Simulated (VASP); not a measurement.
# PIr2 (Fm-3m) in VASP: single point with r2SCAN

Aim: the single point of PIr2 with r2SCAN.

Program: VASP 6.6.1. These are calculated values, not measurements. Logs are shortened: lines on timing, memory, paths and dates and some standing lists are left out, and cuts for length are marked.

## Step 1: The cell of the first run

It takes space group Fm-3m (No. 225, cubic). The conventional cell has a = 5.565 Å, b = 5.565 Å, c = 5.565 Å, α = 90.00°, β = 90.00°, γ = 90.00°. Within 3.2 Å of Ir (site symmetry -43m) lie 4 P at 2.41 Å and 6 Ir at 2.78 Å. P (site symmetry m-3m) has 8 Ir at 2.41 Å within 3.2 Å.

## Step 2: Single point, r2SCAN

Input file POSCAR:

```
PIr2
1.0
    0.0000000000      2.7824500000      2.7824500000
    2.7824500000      0.0000000000      2.7824500000
    2.7824500000      2.7824500000      0.0000000000
Ir P
2 1
Direct
    0.2500000000      0.2500000000      0.2500000000
    0.7500000000      0.7500000000      0.7500000000
    0.0000000000      0.0000000000      0.0000000000
```

Input file INCAR.step1:

```
SYSTEM = PIr2
PREC = Accurate ; ENCUT = 520
ISMEAR = -1 ; SIGMA = 0.0854
LREAL = .FALSE. ; LASPH = .TRUE.
NELM = 80 ; NBANDS = 18
GGA = PE ; ALGO = Normal
EDIFF = 1E-4 ; LWAVE = .TRUE.
LCHARG = .FALSE.
```

Input file INCAR.step2:

```
SYSTEM = PIr2
PREC = Accurate ; ENCUT = 520
EDIFF = 1E-6 ; ISMEAR = -1
SIGMA = 0.0854 ; LREAL = .FALSE.
LASPH = .TRUE. ; NELM = 80
ALGO = Normal ; ISIF = 2
LWAVE = .FALSE. ; LCHARG = .FALSE.
METAGGA = R2SCAN ; LMIXTAU = .TRUE.
NBANDS = 18 ; ISTART = 1
```

Input file KPOINTS:

```
regular mesh
0
G
  10 10 10
  0 0 0
```

Potentials or basis: VASP PAW PBE potentials, release 64 (Ir, P).

Run with:

```sh
cat potpaw_PBE.64/Ir/POTCAR potpaw_PBE.64/P/POTCAR > POTCAR
cp INCAR.step1 INCAR
mpirun -np 1 vasp_std > vasp.out
cp INCAR.step2 INCAR
mpirun -np 1 vasp_std > vasp.out
```

OUTCAR:

```text
SYSTEM = PIr2
   PREC = Accurate
   ENCUT = 520
   EDIFF = 1E-6
   ISMEAR = -1
   LREAL = .FALSE.
   LASPH = .TRUE.
   NELM = 80
   ISIF = 2
   METAGGA = R2SCAN
   ISTART = 1

 ion  position               nearest neighbor table
   1  0.250  0.250  0.250-   3 2.41   3 2.41   3 2.41   3 2.41   2 2.78   2 2.78   2 2.78   2 2.78
                             2 2.78   2 2.78
   2  0.750  0.750  0.750-   3 2.41   3 2.41   3 2.41   3 2.41   1 2.78   1 2.78   1 2.78   1 2.78
                             1 2.78   1 2.78
   3  0.000  0.000  0.000-   2 2.41   2 2.41   2 2.41   1 2.41   1 2.41   1 2.41   2 2.41   1 2.41

  LATTYP: Found a face centered cubic cell.
 ALAT       =     5.5649000000

  Lattice vectors:

 A1 = (   0.0000000000,   2.7824500000,   2.7824500000)
 A2 = (   2.7824500000,   0.0000000000,   2.7824500000)
 A3 = (   2.7824500000,   2.7824500000,   0.0000000000)

Analysis of symmetry for initial positions (statically):
=====================================================================
 Subroutine PRICEL returns:
 Original cell was already a primitive cell.

 Routine SETGRP: Setting up the symmetry group for a
 face centered cubic supercell.

 Subroutine GETGRP returns: Found 48 space group operations
 (whereof 48 operations were pure point group operations)
 out of a pool of 48 trial point group operations.

The static configuration has the point symmetry O_h .

Analysis of symmetry for dynamics (positions and initial velocities):
=====================================================================
 Subroutine PRICEL returns:
 Original cell was already a primitive cell.

 Routine SETGRP: Setting up the symmetry group for a
 face centered cubic supercell.

 Subroutine GETGRP returns: Found 48 space group operations
 (whereof 48 operations were pure point group operations)
 out of a pool of 48 trial point group operations.

The dynamic configuration has the point symmetry O_h .

 Subroutine INISYM returns: Found 48 space group operations
 (whereof 48 operations are pure point group operations),
 and found     1 'primitive' translations

----------------------------------------------------------------------------------------

                                     Primitive cell

  volume of cell :      43.0836

  direct lattice vectors                    reciprocal lattice vectors
[... 86 lines left out ...]
   LASPH  =      T    aspherical Exc in radial PAW
   ENCUT  =  520.0 eV  38.22 Ry    6.18 a.u.   7.32  7.32  7.32*2*pi/ulx,y,z
   NELM   =     80;   NELMIN=  2; NELMDL=  0     # of ELM steps
   EDIFF  = 0.1E-05   stopping-criterion for ELM
   LREAL  =      F    real-space projection
   EDIFFG = 0.1E-04   stopping-criterion for IOM
   NSW    =      0    number of steps for IOM
   IBRION =     -1    ionic relax: 0-MD 1-quasi-New 2-CG
   NFREE  =      0    steps in history (QN), initial steepest desc. (CG)
   ISIF   =      2    stress and relaxation
   ISYM   =      2    0-nonsym 1-usesym 2-fastsym
   POTIM  = 0.5000    time-step for ionic-motion
   TEBEG  =    0.0;   TEEND  =   0.0 temperature during run
   PSTRESS=    0.0 pullay stress
   NELECT =      23.0000    total number of electrons
   NUPDOWN=      -1.0000    fix difference up-down
   EMIN   =  10.00;   EMAX   =-10.00  energy-range for DOS
   EFERMI =   0.00;   METHOD = LEGACY
   ISMEAR =    -1;   SIGMA  =   0.09  broadening in eV -4-tet -1-fermi 0-gaus
   EFERMI_NEDOS =   21; number of points for ismear=-14 and -15
   IALGO  =     38    algorithm
   IMIX   =      4    mixing-type and parameters
     AMIX     =   0.40;   BMIX     =  1.00
     AMIX_MAG =   1.60;   BMIX_MAG =  1.00
  volume/ion in A,a.u.               =      14.36        96.91
  Fermi-wavevector in a.u.,A,eV,Ry     =   1.328047  2.509645 23.996712  1.763709
  Thomas-Fermi vector in A             =   2.457314
   LORBIT       =      0    0 simple, 1 ext, 2 COOP (PROOUT), +10 PAW based schemes
   METAGGA = R2SCAN    functional components
   LHFCALC =     F    Hartree Fock is set to
   AEXX    =    0.0000 exact exchange contribution
   IVDW    =     0    specifies the selected vdW correction
   LEPSILON=     F    determine dielectric tensor
   LRPA    =     F    only Hartree local field effects (RPA)
 non-spin polarized calculation
  energy-cutoff  :      520.00
  volume of cell :       43.08
 maximum number of plane-waves:      1211
 NGX is ok and might be reduce to    30
   NGX = 15   NGY = 15   NGZ = 15

 number of electron      22.9999998 magnetization

 Free energy of the ion-electron system (eV)
  ---------------------------------------------------
  ext. energy  EPLUGINS =         0.00000000
  ---------------------------------------------------
  free energy    TOTEN  =      -115.13314502 eV

  energy without entropy =     -115.11127964  energy(sigma->0) =     -115.12221233

 E-fermi :   9.5782     XC(G=0): -13.9299

 val. band max:        9.4949561329   @ k =   0.3000   0.1000   0.0000
 cond. band min:       9.6556938521   @ k =   0.4000   0.3000   0.0000
 fundamental gap:      0.1607377191
 Fermi energy:         9.5782108164

 k-point     1 :       0.0000    0.0000    0.0000
  band No.  band energies     occupation
      1      -5.4619      2.00000
      2       1.7101      2.00000
      3       1.7101      2.00000
      4       1.7101      2.00000
      5       3.5503      2.00000
      6       3.5503      2.00000
[... 481 lines left out ...]
      5       4.3682      2.00000
      6       4.9221      2.00000
[... 10 lines left out ...]
     17      19.1259      0.00000
     18      19.2427      0.00000

 [... further k-points ...]

------------------------ aborting loop because EDIFF is reached ----------------------------------------

  FORCE on cell =-STRESS in cart. coord.  units (eV):
  Direction    XX          YY          ZZ          XY          YZ          ZX
  --------------------------------------------------------------------------------------
  -------------------------------------------------------------------------------------
  Total       -0.3096727     -0.3096727     -0.3096727     -0.0000000     -0.0000000      0.0000000
  in kB      -11.5159937    -11.5159937    -11.5159937     -0.0000000     -0.0000000      0.0000000
  external PRESSURE =     -11.5159937 kB  Pullay stress =       0.0000000 kB

 VOLUME and BASIS-vectors are now :
 -----------------------------------------------------------------------------
  energy-cutoff  :      520.00
  volume of cell :       43.08
      direct lattice vectors                 reciprocal lattice vectors
     0.000000000  2.782450000  2.782450000    -0.179697748  0.179697748  0.179697748
     2.782450000  0.000000000  2.782450000     0.179697748 -0.179697748  0.179697748
     2.782450000  2.782450000  0.000000000     0.179697748  0.179697748 -0.179697748

 POSITION                                       TOTAL-FORCE (eV/Angst)
 -----------------------------------------------------------------------------------
      1.39122      1.39122      1.39122         0.000000      0.000000      0.000000
      4.17367      4.17367      4.17367        -0.000000     -0.000000     -0.000000
      0.00000      0.00000      0.00000        -0.000000     -0.000000     -0.000000
 -----------------------------------------------------------------------------------
    total drift:                               -0.000000      0.000000      0.000000

  FREE ENERGIE OF THE ION-ELECTRON SYSTEM (eV)
  ---------------------------------------------------
  free  energy   TOTEN  =      -115.1331450163 eV

  energy  without entropy=     -115.1112796383  energy(sigma->0) =     -115.12221233
```

OUTCAR.step1:

```text
SYSTEM = PIr2
   PREC = Accurate
   ENCUT = 520
   ISMEAR = -1
   LREAL = .FALSE.
   LASPH = .TRUE.
   NELM = 80
[... 729 lines left out ...]
      1.39122      1.39122      1.39122        -0.000000     -0.000000     -0.000000
      4.17367      4.17367      4.17367         0.000000     -0.000000      0.000000
      0.00000      0.00000      0.00000         0.000000      0.000000      0.000000
 -----------------------------------------------------------------------------------
    total drift:                               -0.000000      0.000000      0.000000

  FREE ENERGIE OF THE ION-ELECTRON SYSTEM (eV)
  ---------------------------------------------------
  free  energy   TOTEN  =       -24.2914893959 eV

  energy  without entropy=      -24.2667884754  energy(sigma->0) =      -24.27913894
```

Wall time 1.7 min (1 thread of Intel Xeon Platinum 8375C at 2.90GHz (Ice Lake), shared host); peak memory 0.19 GiB.

Results:

| Item | Value |
| --- | --- |
| Free energy | -115.1331 eV |
| Pressure | -1.2 GPa |

Levels at points of the mesh, in eV from the Fermi level:
```
           k point  band 10  band 11  band 12  band 13  band 14  band 15
(0.00, 0.00, 0.00)     0.79     1.68     1.68     4.58     4.58     4.58
(0.50, 0.00, 0.00)    -2.64    -2.64    -2.57     3.97     4.49     4.49
(0.50, 0.50, 0.00)    -0.88    -0.88    -0.17     1.53     1.80     5.64
```

Caveat: the PAW data sets were made with another functional, which shifts forces and pressure a little; spin-orbit coupling is left out, which moves the levels of the heavy elements.
